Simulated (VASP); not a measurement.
# BIr (P-6m2) in VASP: further runs, part 2 of 2

VASP 6.6.1. Earlier steps stand in the parts before.

**4. Single point, PBEsol**

This run uses another cell than the first one, of 10.20 Å³/atom.

Input file INCAR:

```
SYSTEM = BIr
PREC     = Accurate       ! precision mode
ENCUT    = 520            ! plane-wave cutoff, eV
EDIFF    = 1E-6           ! SCF threshold, eV
ISMEAR   = 0              ! smearing method
SIGMA    = 0.1            ! smearing width, eV
LREAL    = .FALSE.        ! projectors in reciprocal space
LASPH    = .TRUE.         ! aspherical terms in the spheres
NELM     = 80             ! most SCF steps
ALGO     = Normal         ! electronic algorithm
ISIF     = 2              ! what is computed and relaxed
LWAVE    = .FALSE.        ! write WAVECAR
LCHARG   = .FALSE.        ! write CHGCAR
GGA      = PS             ! functional
NBANDS   = 13             ! bands
```

Input file KPOINTS:

```
Automatic mesh
0
G
  15 15 16
  0 0 0
```

Input file POSCAR:

```
BIr
1.0
    2.9686016230      0.0000000000      0.0000000000
   -1.4843008115      2.5708844192      0.0000000000
    0.0000000000      0.0000000000      2.6723526751
B Ir
1 1
Direct
    0.3333333333      0.6666666667      0.5000000000
    0.0000000000      0.0000000000      0.0000000000
```

Potentials or basis: VASP PAW PBE potentials, release 64 (B, Ir).

Launch:

```
$ cat potpaw_PBE.64/B/POTCAR potpaw_PBE.64/Ir/POTCAR > POTCAR
$ mpirun -np 1 vasp_std > vasp.out
```

OUTCAR:

```text
SYSTEM = BIr
   PREC = Accurate
   ENCUT = 520
   EDIFF = 1E-6
   ISMEAR = 0
   LREAL = .FALSE.
   LASPH = .TRUE.
   NELM = 80
   ISIF = 2
   GGA = PS

 ion  position               nearest neighbor table
   1  0.333  0.667  0.500-   2 2.17   2 2.17   2 2.17   2 2.17   2 2.17   2 2.17
   2  0.000  0.000  0.000-   1 2.17   1 2.17   1 2.17   1 2.17   1 2.17   1 2.17

  LATTYP: Found a hexagonal cell.
 ALAT       =     2.9686016230
 C/A-ratio  =     0.9002058930

  Lattice vectors:

 A1 = (   2.9686016230,   0.0000000000,   0.0000000000)
 A2 = (  -1.4843008115,   2.5708844192,   0.0000000000)
 A3 = (   0.0000000000,   0.0000000000,   2.6723526751)

Analysis of symmetry for initial positions (statically):
=====================================================================
 Subroutine PRICEL returns:
 Original cell was already a primitive cell.

 Routine SETGRP: Setting up the symmetry group for a
 hexagonal supercell.

 Subroutine GETGRP returns: Found 12 space group operations
 (whereof 12 operations were pure point group operations)
 out of a pool of 24 trial point group operations.

The static configuration has the point symmetry D_3h.
[... 175 lines left out ...]
      5       8.8573      2.00000
      6       8.8573      2.00000
      7      12.5168      0.00000
      8      15.9768      0.00000
      9      15.9768      0.00000
     10      18.5111      0.00000
     11      24.4782      0.00000
     12      24.4782      0.00000
     13      24.8923      0.00000
[... 354 lines left out ...]
  band No.  band energies     occupation
      1       0.2829      2.00000
      2       1.8416      2.00000
      3       4.1218      2.00000
      4       5.8990      2.00000
      5       7.8317      2.00000
      6       8.5099      2.00000
      7       9.2825      2.00000
      8      11.2336      0.00000
      9      18.2021      0.00000
     10      22.8023      0.00000
     11      24.3214      0.00000
     12      25.8243      0.00000
     13      29.6379      0.00000

 [... further k-points ...]

------------------------ aborting loop because EDIFF is reached ----------------------------------------

  FORCE on cell =-STRESS in cart. coord.  units (eV):
  Direction    XX          YY          ZZ          XY          YZ          ZX
  --------------------------------------------------------------------------------------
  -------------------------------------------------------------------------------------
  Total        2.1278139      2.1278139      2.1479857      0.0000000     -0.0000000      0.0000000
  in kB      167.1536980    167.1536980    168.7383171      0.0000000     -0.0000000      0.0000000
  external PRESSURE =     167.6819043 kB  Pullay stress =       0.0000000 kB

 VOLUME and BASIS-vectors are now :
 -----------------------------------------------------------------------------
  energy-cutoff  :      520.00
  volume of cell :       20.40
      direct lattice vectors                 reciprocal lattice vectors
     2.968601623  0.000000000  0.000000000     0.336858941  0.194485600  0.000000000
    -1.484300812  2.570884419  0.000000000     0.000000000  0.388971201  0.000000000
     0.000000000  0.000000000  2.672352675     0.000000000  0.000000000  0.374202106

 POSITION                                       TOTAL-FORCE (eV/Angst)
 -----------------------------------------------------------------------------------
     -0.00000      1.71392      1.33618         0.000000      0.000000      0.000000
      0.00000      0.00000      0.00000        -0.000000      0.000000      0.000000
 -----------------------------------------------------------------------------------
    total drift:                               -0.000000      0.000000      0.000000

  FREE ENERGIE OF THE ION-ELECTRON SYSTEM (eV)
  ---------------------------------------------------
  free  energy   TOTEN  =       -17.2372178311 eV

  energy  without entropy=      -17.2336898522  energy(sigma->0) =      -17.23545384
```

Run time: 28 s. Hardware: 1 thread of Intel Xeon 8481C, shared host; peak memory 0.19 GiB.

Results:

| Quantity | Value |
| --- | --- |
| Free energy | -17.2372 eV |
| Pressure | 16.8 GPa |
| Band gap on the k mesh | zero (bands 6 and 7 overlap by 1.35 eV) |

Levels at points of the mesh, in eV from the Fermi level:
```tsv
k point	band 3	band 4	band 5	band 6	band 7	band 8	band 9	band 10
(0.00, 0.00, 0.00)	-5.52	-5.52	-1.25	-1.25	2.41	5.87	5.87	8.41
(0.00, 0.00, 0.50)	-4.86	-4.86	-3.78	-3.78	1.54	4.65	4.65	9.93
```

Caveat: the cell stands under pressure; the PAW data sets were made with another functional, which shifts forces and pressure a little; spin-orbit coupling is left out, which moves the levels of the heavy elements.

**5. Single point, PBEsol**

This run uses another cell than the first one, of 10.39 Å³/atom.

Input file INCAR:

```
ALGO = Normal
EDIFF = 1E-6
ENCUT = 520
GGA = PS
ISIF = 2
ISMEAR = 0
LASPH = True
LCHARG = False
LREAL = False
LWAVE = False
NBANDS = 13
NELM = 60
PREC = Accurate
SIGMA = 0.1
```

Input file KPOINTS:

```
k-points
0
Gamma
  15 15 16
```

Input file POSCAR:

```
BIr
1.0
    2.9908981086      0.0000000000      0.0000000000
   -1.4954490543      2.5901937421      0.0000000000
    0.0000000000      0.0000000000      2.6824409375
B Ir
1 1
Direct
    0.3333333333      0.6666666667      0.5000000000
    0.0000000000      0.0000000000      0.0000000000
```

Potentials or basis: VASP PAW PBE potentials, release 64 (B, Ir).

Launch:

```
$ cat potpaw_PBE.64/B/POTCAR potpaw_PBE.64/Ir/POTCAR > POTCAR
$ mpirun -np 1 vasp_std > vasp.out
```

OUTCAR:

```text
EDIFF = 1E-6
   ENCUT = 520
   GGA = PS
   ISIF = 2
   ISMEAR = 0
   LASPH = True
   LREAL = False
   NELM = 60
   PREC = Accurate

 ion  position               nearest neighbor table
   1  0.333  0.667  0.500-   2 2.19   2 2.19   2 2.19   2 2.19   2 2.19   2 2.19
   2  0.000  0.000  0.000-   1 2.19   1 2.19   1 2.19   1 2.19   1 2.19   1 2.19

  LATTYP: Found a hexagonal cell.
 ALAT       =     2.9908981086
 C/A-ratio  =     0.8968680443

  Lattice vectors:

 A1 = (   2.9908981086,   0.0000000000,   0.0000000000)
 A2 = (  -1.4954490543,   2.5901937421,   0.0000000000)
 A3 = (   0.0000000000,   0.0000000000,   2.6824409375)

Analysis of symmetry for initial positions (statically):
=====================================================================
 Subroutine PRICEL returns:
 Original cell was already a primitive cell.

 Routine SETGRP: Setting up the symmetry group for a
 hexagonal supercell.

 Subroutine GETGRP returns: Found 12 space group operations
 (whereof 12 operations were pure point group operations)
 out of a pool of 24 trial point group operations.

The static configuration has the point symmetry D_3h.

Analysis of symmetry for dynamics (positions and initial velocities):
=====================================================================
 Subroutine PRICEL returns:
 Original cell was already a primitive cell.

 Routine SETGRP: Setting up the symmetry group for a
 hexagonal supercell.

 Subroutine GETGRP returns: Found 12 space group operations
 (whereof 12 operations were pure point group operations)
 out of a pool of 24 trial point group operations.

The dynamic configuration has the point symmetry D_3h.

 Subroutine INISYM returns: Found 12 space group operations
 (whereof 12 operations are pure point group operations),
 and found     1 'primitive' translations

----------------------------------------------------------------------------------------

                                     Primitive cell

[... 120 lines left out ...]
   LRPA    =     F    only Hartree local field effects (RPA)
 non-spin polarized calculation
 Gauss-broadening in eV      SIGMA  =   0.10
  energy-cutoff  :      520.00
  volume of cell :       20.78
 maximum number of plane-waves:       576
 NGX is ok and might be reduce to    24
   NGX = 11   NGY = 11   NGZ =  9

 number of electron      12.0000000 magnetization

 Free energy of the ion-electron system (eV)
  ---------------------------------------------------
  ext. energy  EPLUGINS =         0.00000000
  ---------------------------------------------------
  free energy    TOTEN  =       -17.26891457 eV

  energy without entropy =      -17.26540297  energy(sigma->0) =      -17.26715877

 E-fermi :   9.7851     XC(G=0): -13.4759

 val. band max:        9.7829261373   @ k =   0.2667   0.2667   0.3125
 cond. band min:       9.7905922702   @ k =   0.4000   0.2000   0.3750
 fundamental gap:      0.0076661329
 Fermi energy:         9.7851300141

 k-point     1 :       0.0000    0.0000    0.0000
  band No.  band energies     occupation
      1      -3.9791      2.00000
      2       2.9411      2.00000
      3       4.4118      2.00000
      4       4.4118      2.00000
      5       8.5905      2.00000
      6       8.5905      2.00000
      7      12.2912      0.00000
      8      15.6066      0.00000
      9      15.6066      0.00000
     10      18.1452      0.00000
     11      24.0239      0.00000
     12      24.0239      0.00000
     13      24.4517      0.00000
[... 354 lines left out ...]
  band No.  band energies     occupation
      1       0.1290      2.00000
      2       1.6822      2.00000
      3       3.9724      2.00000
      4       5.7460      2.00000
      5       7.6125      2.00000
      6       8.2332      2.00000
      7       8.9680      2.00000
      8      10.8988      0.00000
      9      17.8066      0.00000
     10      22.4489      0.00000
     11      23.7918      0.00000
     12      25.3774      0.00000
     13      29.1984      0.00000

 [... further k-points ...]

------------------------ aborting loop because EDIFF is reached ----------------------------------------

  FORCE on cell =-STRESS in cart. coord.  units (eV):
  Direction    XX          YY          ZZ          XY          YZ          ZX
  --------------------------------------------------------------------------------------
  -------------------------------------------------------------------------------------
  Total        1.2338301      1.2338301      1.2630597      0.0000000      0.0000000     -0.0000000
  in kB       95.1265836     95.1265836     97.3801432      0.0000000      0.0000000     -0.0000000
  external PRESSURE =      95.8777701 kB  Pullay stress =       0.0000000 kB

 VOLUME and BASIS-vectors are now :
 -----------------------------------------------------------------------------
  energy-cutoff  :      520.00
  volume of cell :       20.78
      direct lattice vectors                 reciprocal lattice vectors
     2.990898109  0.000000000  0.000000000     0.334347732  0.193035753  0.000000000
    -1.495449054  2.590193742  0.000000000     0.000000000  0.386071506  0.000000000
     0.000000000  0.000000000  2.682440938     0.000000000  0.000000000  0.372794788

 POSITION                                       TOTAL-FORCE (eV/Angst)
 -----------------------------------------------------------------------------------
     -0.00000      1.72680      1.34122         0.000000     -0.000000      0.000000
      0.00000      0.00000      0.00000        -0.000000      0.000000      0.000000
 -----------------------------------------------------------------------------------
    total drift:                               -0.000000      0.000000      0.000000

  FREE ENERGIE OF THE ION-ELECTRON SYSTEM (eV)
  ---------------------------------------------------
  free  energy   TOTEN  =       -17.2689145719 eV

  energy  without entropy=      -17.2654029735  energy(sigma->0) =      -17.26715877
```

Wall time 29 s (1 thread of Intel Xeon 8481C, shared host); peak memory 0.19 GiB.

What came out:

```yaml
Free_energy: -17.2689 eV
Pressure: 9.6 GPa
Band_gap_on_the_k_mesh: zero (bands 6 and 7 overlap by 1.32 eV)
```

Stress tensor (GPa, compression positive):
```
9.51 0.00 0.00
0.00 9.51 0.00
0.00 0.00 9.74
```

Caveat: the cell stands under pressure; the PAW data sets were made with another functional, which shifts forces and pressure a little; spin-orbit coupling is left out, which moves the levels of the heavy elements.

**6. The runs side by side**

| potentials or basis | cell | cutoff (eV) | gap on the mesh (eV) | pressure (GPa) |
| --- | --- | --- | --- | --- |
| VASP PAW PBE potentials, release 64 (B_h, Ir_sv_GW) | a = 3.019, b = 3.019, c = 2.696 Å, angles 90.0, 90.0, 120.0°, 2 atoms | 1230 | none | 0.0 |
| VASP PAW PBE potentials, release 64 (B, Ir) | a = 2.927, b = 2.927, c = 2.652 Å, angles 90.0, 90.0, 120.0°, 2 atoms | 520 | none | 32.3 |
| VASP PAW PBE potentials, release 64 (B, Ir) | a = 2.969, b = 2.969, c = 2.672 Å, angles 90.0, 90.0, 120.0°, 2 atoms | 520 | none | 16.8 |
| VASP PAW PBE potentials, release 64 (B, Ir) | a = 2.991, b = 2.991, c = 2.682 Å, angles 90.0, 90.0, 120.0°, 2 atoms | 520 | none | 9.6 |

Alike in all rows: task single point; level PBEsol; no spin polarisation; k mesh 15 × 15 × 16; smearing gaussian 0.1 eV.

Caveats: the PAW data sets were made with another functional, which shifts forces and pressure a little; spin-orbit coupling is left out, which moves the levels of the heavy elements; the cell stands under pressure (at least some runs).

Absolute energies hang on the potentials; compare differences alone.

The gap in the log of VASP goes by the Fermi energy; the results here count the filled bands.